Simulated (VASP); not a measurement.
# Mg5Pd2 (P6_3/mmc) in VASP: single point with PBEsol

Aim: the single point of Mg5Pd2 with PBEsol.

Everything below comes from runs of VASP 6.6.1. Logs are shortened: lines on timing, memory, paths and dates and some standing lists are left out, and cuts for length are marked.

### Step 1. The cell of the first run

The structure is hexagonal, space group P6_3/mmc (No. 194). The conventional cell has a = 8.644 Å, b = 8.644 Å, c = 8.160 Å, α = 90.00°, β = 90.00°, γ = 120.00°. Mg (site symmetry mm2) has 3 Pd at 2.80 to 2.99 Å and 10 Mg at 3.07 to 3.47 Å within 3.7 Å. Mg (site symmetry m) has 4 Pd at 2.57 to 2.99 Å and 8 Mg at 2.98 to 3.25 Å within 3.4 Å. Within 3.6 Å of Mg (site symmetry -3m) lie 6 Pd at 2.72 Å and 6 Mg at 2.98 Å. Pd (site symmetry mm2) has 10 Mg at 2.72 to 2.99 Å and 2 Pd at 3.11 Å within 3.6 Å. Within 3.4 Å of Pd (site symmetry -6m2) lie 9 Mg at 2.57 to 2.99 Å.

### Step 2. Single point, PBEsol

File INCAR:

```
  PREC = Accurate
  ENCUT = 600
  EDIFF = 1E-6
  ISMEAR = 0
  SIGMA = 0.1
  LREAL = False
  LASPH = True
  NELM = 120
  ALGO = Normal
  ISIF = 2
  LWAVE = False
  LCHARG = False
  GGA = PS
  NBANDS = 80
  GGA_COMPAT = False
```

File KPOINTS:

```
Automatic mesh
0
Gamma
  3 3 2
```

File POSCAR:

```
Mg5Pd2
1.0
    8.6440000000      0.0000000000      0.0000000000
   -4.3220000000      7.4859235903      0.0000000000
    0.0000000000      0.0000000000      8.1600000000
Mg Pd
20 8
Direct
    0.4670000000      0.9340000000      0.2500000000
    0.5330000000      0.4670000000      0.7500000000
    0.0660000000      0.5330000000      0.2500000000
    0.5330000000      0.0660000000      0.7500000000
    0.4670000000      0.5330000000      0.2500000000
    0.9340000000      0.4670000000      0.7500000000
    0.1960000000      0.3920000000      0.9390000000
    0.8040000000      0.1960000000      0.4390000000
    0.6080000000      0.8040000000      0.9390000000
    0.8040000000      0.6080000000      0.4390000000
    0.1960000000      0.8040000000      0.9390000000
    0.3920000000      0.1960000000      0.4390000000
    0.6080000000      0.8040000000      0.5610000000
    0.8040000000      0.1960000000      0.0610000000
    0.1960000000      0.3920000000      0.5610000000
    0.3920000000      0.1960000000      0.0610000000
    0.1960000000      0.8040000000      0.5610000000
    0.8040000000      0.6080000000      0.0610000000
    0.0000000000      0.0000000000      0.0000000000
    0.0000000000      0.0000000000      0.5000000000
    0.1200000000      0.2400000000      0.2500000000
    0.8800000000      0.1200000000      0.7500000000
    0.7600000000      0.8800000000      0.2500000000
    0.8800000000      0.7600000000      0.7500000000
    0.1200000000      0.8800000000      0.2500000000
    0.2400000000      0.1200000000      0.7500000000
    0.3333333333      0.6666666667      0.7500000000
    0.6666666667      0.3333333333      0.2500000000
```

Potentials or basis: VASP PAW PBE potentials, release 64 (Mg, Pd).

Launch:

```bash
$ cat potpaw_PBE.64/Mg/POTCAR potpaw_PBE.64/Pd/POTCAR > POTCAR
$ mpirun -np 1 vasp_std > vasp.out
```

OUTCAR:

```text
PREC = Accurate
   ENCUT = 600
   EDIFF = 1E-6
   ISMEAR = 0
   LREAL = False
   LASPH = True
   NELM = 120
   ISIF = 2
   GGA = PS

 ion  position               nearest neighbor table
   1  0.467  0.934  0.250-  23 2.80  25 2.80  28 2.99  16 3.07  12 3.07   8 3.07  14 3.07  13 3.25
                             9 3.25  17 3.25  11 3.25   5 3.47   3 3.47
   2  0.533  0.467  0.750-  26 2.80  24 2.80  27 2.99  13 3.07   9 3.07  15 3.07   7 3.07  16 3.25
                            12 3.25  18 3.25  10 3.25   4 3.47   6 3.47
   3  0.066  0.533  0.250-  25 2.80  21 2.80  28 2.99  14 3.07   8 3.07  18 3.07  10 3.07  11 3.25
                            17 3.25  15 3.25   7 3.25   1 3.47   5 3.47
   4  0.533  0.066  0.750-  26 2.80  22 2.80  27 2.99  13 3.07   9 3.07  17 3.07  11 3.07  12 3.25
                            16 3.25  14 3.25   8 3.25   6 3.47   2 3.47
   5  0.467  0.533  0.250-  23 2.80  21 2.80  28 2.99  16 3.07  12 3.07  18 3.07  10 3.07  13 3.25
                             9 3.25  15 3.25   7 3.25   1 3.47   3 3.47
   6  0.934  0.467  0.750-  22 2.80  24 2.80  27 2.99  17 3.07  11 3.07   7 3.07  15 3.07  14 3.25
                             8 3.25  18 3.25  10 3.25   4 3.47   2 3.47
   7  0.196  0.392  0.939-  27 2.57  21 2.78  19 2.98  22 2.99  26 2.99   6 3.07   2 3.07  15 3.08
                            14 3.10  16 3.10   3 3.25   5 3.25   9 3.56  11 3.56
   8  0.804  0.196  0.439-  28 2.57  22 2.78  20 2.98  23 2.99  21 2.99   3 3.07   1 3.07  14 3.08
                            13 3.10  15 3.10   6 3.25   4 3.25  10 3.56  12 3.56
   9  0.608  0.804  0.939-  27 2.57  23 2.78  19 2.98  22 2.99  24 2.99   2 3.07   4 3.07  13 3.08
[... 25 lines left out ...]
  22  0.880  0.120  0.750-  19 2.72  20 2.72   8 2.78  14 2.78   6 2.80   4 2.80  13 2.99   9 2.99
                             7 2.99  15 2.99  24 3.11  26 3.11
  23  0.760  0.880  0.250-  19 2.72  20 2.72   9 2.78  13 2.78   5 2.80   1 2.80   8 2.99  14 2.99
                            10 2.99  18 2.99  21 3.11  25 3.11
  24  0.880  0.760  0.750-  19 2.72  20 2.72  10 2.78  18 2.78   6 2.80   2 2.80  17 2.99  11 2.99
                             9 2.99  13 2.99  22 3.11  26 3.11
  25  0.120  0.880  0.250-  19 2.72  20 2.72  11 2.78  17 2.78   3 2.80   1 2.80  16 2.99  12 2.99
                            10 2.99  18 2.99  21 3.11  23 3.11
  26  0.240  0.120  0.750-  19 2.72  20 2.72  12 2.78  16 2.78   2 2.80   4 2.80  11 2.99  17 2.99
                             7 2.99  15 2.99  24 3.11  22 3.11
  27  0.333  0.667  0.750-  11 2.57  17 2.57  15 2.57   7 2.57   9 2.57  13 2.57   4 2.99   6 2.99
                             2 2.99
  28  0.667  0.333  0.250-   8 2.57  14 2.57  10 2.57  18 2.57  16 2.57  12 2.57   1 2.99   3 2.99
                             5 2.99

  LATTYP: Found a hexagonal cell.
 ALAT       =     8.6440000000
 C/A-ratio  =     0.9440074040

  Lattice vectors:

 A1 = (   8.6440000000,   0.0000000000,   0.0000000000)
 A2 = (  -4.3220000000,   7.4859235903,   0.0000000000)
 A3 = (   0.0000000000,   0.0000000000,   8.1600000000)

Analysis of symmetry for initial positions (statically):
=====================================================================
 Subroutine PRICEL returns:
 Original cell was already a primitive cell.

 Routine SETGRP: Setting up the symmetry group for a
 hexagonal supercell.

 Subroutine GETGRP returns: Found 24 space group operations
 (whereof 12 operations were pure point group operations)
 out of a pool of 24 trial point group operations.

The static configuration has the point symmetry D_3d.
 The point group associated with its full space group is D_6h.

Analysis of symmetry for dynamics (positions and initial velocities):
=====================================================================
 Subroutine PRICEL returns:
 Original cell was already a primitive cell.

 Routine SETGRP: Setting up the symmetry group for a
 hexagonal supercell.

 Subroutine GETGRP returns: Found 24 space group operations
 (whereof 12 operations were pure point group operations)
 out of a pool of 24 trial point group operations.

The dynamic configuration has the point symmetry D_3d.
 The point group associated with its full space group is D_6h.

 Subroutine INISYM returns: Found 24 space group operations
 (whereof 12 operations are pure point group operations),
 and found     1 'primitive' translations

----------------------------------------------------------------------------------------

                                     Primitive cell

  volume of cell :     528.0199

  direct lattice vectors                    reciprocal lattice vectors
     8.644000000  0.000000000  0.000000000     0.115687182  0.066792026  0.000000000
    -4.322000000  7.485923590  0.000000000     0.000000000  0.133584051  0.000000000
[... 77 lines left out ...]
     0.038562394  0.022264009  0.000000000     0.333333333  0.000000000  0.000000000
     0.000000000  0.044528017  0.000000000     0.000000000  0.333333333  0.000000000
     0.000000000  0.000000000  0.061274510     0.000000000  0.000000000  0.500000000

  Length of vectors
     0.044528017  0.044528017  0.061274510

  Shift w.r.t. Gamma in fractional coordinates (k-lattice)
     0.000000000  0.000000000  0.000000000

 Subroutine IBZKPT returns following result:
 ===========================================

 Found      6 irreducible k-points:

 Following reciprocal coordinates:
            Coordinates               Weight
  0.000000  0.000000  0.000000      1.000000
  0.333333  0.000000  0.000000      6.000000
  0.333333  0.333333  0.000000      2.000000
  0.000000  0.000000  0.500000      1.000000
  0.333333  0.000000  0.500000      6.000000
  0.333333  0.333333  0.500000      2.000000
   k-points           NKPTS =      6   k-points in BZ     NKDIM =      6   number of bands    NBANDS=     80
   number of dos      NEDOS =    301   number of ions     NIONS =     28
   total plane-waves  NPLWV = 343000
   dimension x,y,z NGX =    70 NGY =   70 NGZ =   70
   dimension x,y,z NGXF=   140 NGYF=  140 NGZF=  140
   ions per type =              20   8
   NGX,Y,Z   is equivalent  to a cutoff of  13.46, 13.46, 14.26 a.u.
   NGXF,Y,Z  is equivalent  to a cutoff of  26.93, 26.93, 28.52 a.u.
 SYSTEM =  unknown system
   PREC   = accura    normal or accurate (medium, high low for compatibility)
   ISTART =      0    job   : 0-new  1-cont  2-samecut
   ICHARG =      2    charge: 1-file 2-atom 10-const
   ISPIN  =      1    spin polarized calculation?
   LNONCOLLINEAR =      F non collinear calculations
   LSORBIT =      F    spin-orbit coupling
   LASPH  =      T    aspherical Exc in radial PAW
   ENCUT  =  600.0 eV  44.10 Ry    6.64 a.u.  17.26 17.26 16.30*2*pi/ulx,y,z
   NELM   =    120;   NELMIN=  2; NELMDL= -5     # of ELM steps
   EDIFF  = 0.1E-05   stopping-criterion for ELM
   LREAL  =      F    real-space projection
   EDIFFG = 0.1E-04   stopping-criterion for IOM
   NSW    =      0    number of steps for IOM
   IBRION =     -1    ionic relax: 0-MD 1-quasi-New 2-CG
   NFREE  =      0    steps in history (QN), initial steepest desc. (CG)
   ISIF   =      2    stress and relaxation
   ISYM   =      2    0-nonsym 1-usesym 2-fastsym
   POTIM  = 0.5000    time-step for ionic-motion
   TEBEG  =    0.0;   TEEND  =   0.0 temperature during run
   PSTRESS=    0.0 pullay stress
   NELECT =     120.0000    total number of electrons
   NUPDOWN=      -1.0000    fix difference up-down
   EMIN   =  10.00;   EMAX   =-10.00  energy-range for DOS
   EFERMI =   0.00;   METHOD = LEGACY
   ISMEAR =     0;   SIGMA  =   0.10  broadening in eV -4-tet -1-fermi 0-gaus
   EFERMI_NEDOS =   21; number of points for ismear=-14 and -15
   IALGO  =     38    algorithm
   IMIX   =      4    mixing-type and parameters
     AMIX     =   0.40;   BMIX     =  1.00
     AMIX_MAG =   1.60;   BMIX_MAG =  1.00
  volume/ion in A,a.u.               =      18.86       127.26
  Fermi-wavevector in a.u.,A,eV,Ry     =   0.999045  1.887922 13.579857  0.998091
  Thomas-Fermi vector in A             =   2.131309
   LORBIT       =      0    0 simple, 1 ext, 2 COOP (PROOUT), +10 PAW based schemes
   GGA     = PS    functional components
   LHFCALC =     F    Hartree Fock is set to
   AEXX    =    0.0000 exact exchange contribution
   IVDW    =     0    specifies the selected vdW correction
   LEPSILON=     F    determine dielectric tensor
   LRPA    =     F    only Hartree local field effects (RPA)
 non-spin polarized calculation
 Gauss-broadening in eV      SIGMA  =   0.10
  energy-cutoff  :      600.00
  volume of cell :      528.02
 maximum number of plane-waves:     17648
 NGX is ok and might be reduce to    70
   NGX = 35   NGY = 35   NGZ = 33

 number of electron     120.0000013 magnetization

 Free energy of the ion-electron system (eV)
  ---------------------------------------------------
  ext. energy  EPLUGINS =         0.00000000
  ---------------------------------------------------
  free energy    TOTEN  =       -94.42580877 eV

  energy without entropy =      -94.26694103  energy(sigma->0) =      -94.34637490

 E-fermi :   4.3608     XC(G=0):  -9.8551

 val. band max:        4.3552185856   @ k =   0.3333   0.0000   0.0000
 cond. band min:       4.3810005677   @ k =   0.3333   0.0000   0.0000
 fundamental gap:      0.0257819821
 Fermi energy:         4.3608311509

 k-point     1 :       0.0000    0.0000    0.0000
  band No.  band energies     occupation
      1      -2.7907      2.00000
      2      -0.9238      2.00000
      3      -0.5233      2.00000
      4      -0.5233      2.00000
      5      -0.3109      2.00000
      6      -0.3061      2.00000
[... 439 lines left out ...]
     71       6.1654      0.00000
     72       6.1654      0.00000
 [bands above 72 left out]

------------------------ aborting loop because EDIFF is reached ----------------------------------------

  FORCE on cell =-STRESS in cart. coord.  units (eV):
  Direction    XX          YY          ZZ          XY          YZ          ZX
  --------------------------------------------------------------------------------------
  -------------------------------------------------------------------------------------
  Total       -2.5282369     -2.5282369      1.2281978      0.0000000      0.0000000      0.0000000
  in kB       -7.6714604     -7.6714604      3.7267357      0.0000000      0.0000000      0.0000000
  external PRESSURE =      -3.8720617 kB  Pullay stress =       0.0000000 kB

 VOLUME and BASIS-vectors are now :
 -----------------------------------------------------------------------------
  energy-cutoff  :      600.00
  volume of cell :      528.02
      direct lattice vectors                 reciprocal lattice vectors
     8.644000000  0.000000000  0.000000000     0.115687182  0.066792026  0.000000000
    -4.322000000  7.485923590  0.000000000     0.000000000  0.133584051  0.000000000
     0.000000000  0.000000000  8.160000000     0.000000000  0.000000000  0.122549020

 POSITION                                       TOTAL-FORCE (eV/Angst)
 -----------------------------------------------------------------------------------
      0.00000      6.99185      2.04000        -0.000000     -0.297653     -0.000000
      2.58888      3.49593      6.12000         0.257775     -0.148827     -0.000000
     -1.73312      3.99000      2.04000         0.257775      0.148827     -0.000000
      4.32200      0.49407      6.12000         0.000000      0.297653     -0.000000
      1.73312      3.99000      2.04000        -0.257775      0.148827     -0.000000
      6.05512      3.49593      6.12000        -0.257775     -0.148827     -0.000000
[... 20 lines left out ...]
     -0.00000      4.99062      6.12000        -0.000000     -0.000000     -0.000000
      4.32200      2.49531      2.04000        -0.000000     -0.000000     -0.000000
 -----------------------------------------------------------------------------------
    total drift:                                0.000000      0.000000      0.000000

  FREE ENERGIE OF THE ION-ELECTRON SYSTEM (eV)
  ---------------------------------------------------
  free  energy   TOTEN  =       -94.4258087711 eV

  energy  without entropy=      -94.2669410334  energy(sigma->0) =      -94.34637490
```

It took 9.9 min on 1 thread of Intel Xeon Platinum 8375C at 2.90GHz (Ice Lake), shared host; peak memory 0.78 GiB.

Results:

```
Free energy            : -94.4258 eV
Pressure               : -0.4 GPa
Largest force          : 0.333 eV/Å
Band gap on the k mesh : zero (bands 60 and 61 overlap by 1.00 eV)
```

Forces in eV/Å, atoms in the order of the input:
```
Mg   0.000 -0.298  0.000
Mg   0.258 -0.149  0.000
Mg   0.258  0.149  0.000
Mg   0.000  0.298  0.000
Mg  -0.258  0.149  0.000
Mg  -0.258 -0.149  0.000
Mg   0.000 -0.277  0.186
Mg   0.239 -0.138  0.186
Mg   0.239  0.138  0.186
Mg   0.000  0.277  0.186
Mg  -0.239  0.138  0.186
Mg  -0.239 -0.138  0.186
Mg   0.239  0.138 -0.186
Mg   0.239 -0.138 -0.186
Mg   0.000 -0.277 -0.186
Mg  -0.239 -0.138 -0.186
Mg  -0.239  0.138 -0.186
Mg   0.000  0.277 -0.186
Mg   0.000  0.000  0.000
Mg   0.000  0.000  0.000
Pd   0.000  0.211  0.000
Pd  -0.183  0.106  0.000
Pd  -0.183 -0.106  0.000
Pd   0.000 -0.211  0.000
Pd   0.183 -0.106  0.000
Pd   0.183  0.106  0.000
Pd   0.000  0.000  0.000
Pd   0.000  0.000  0.000
```

Caveat: the k points lie up to 0.38 Å⁻¹ apart, too coarse for converged energies and pressures of a metal; the PAW data sets were made with another functional, which shifts forces and pressure a little.

The gap in the log of VASP goes by the Fermi energy; the results here count the filled bands.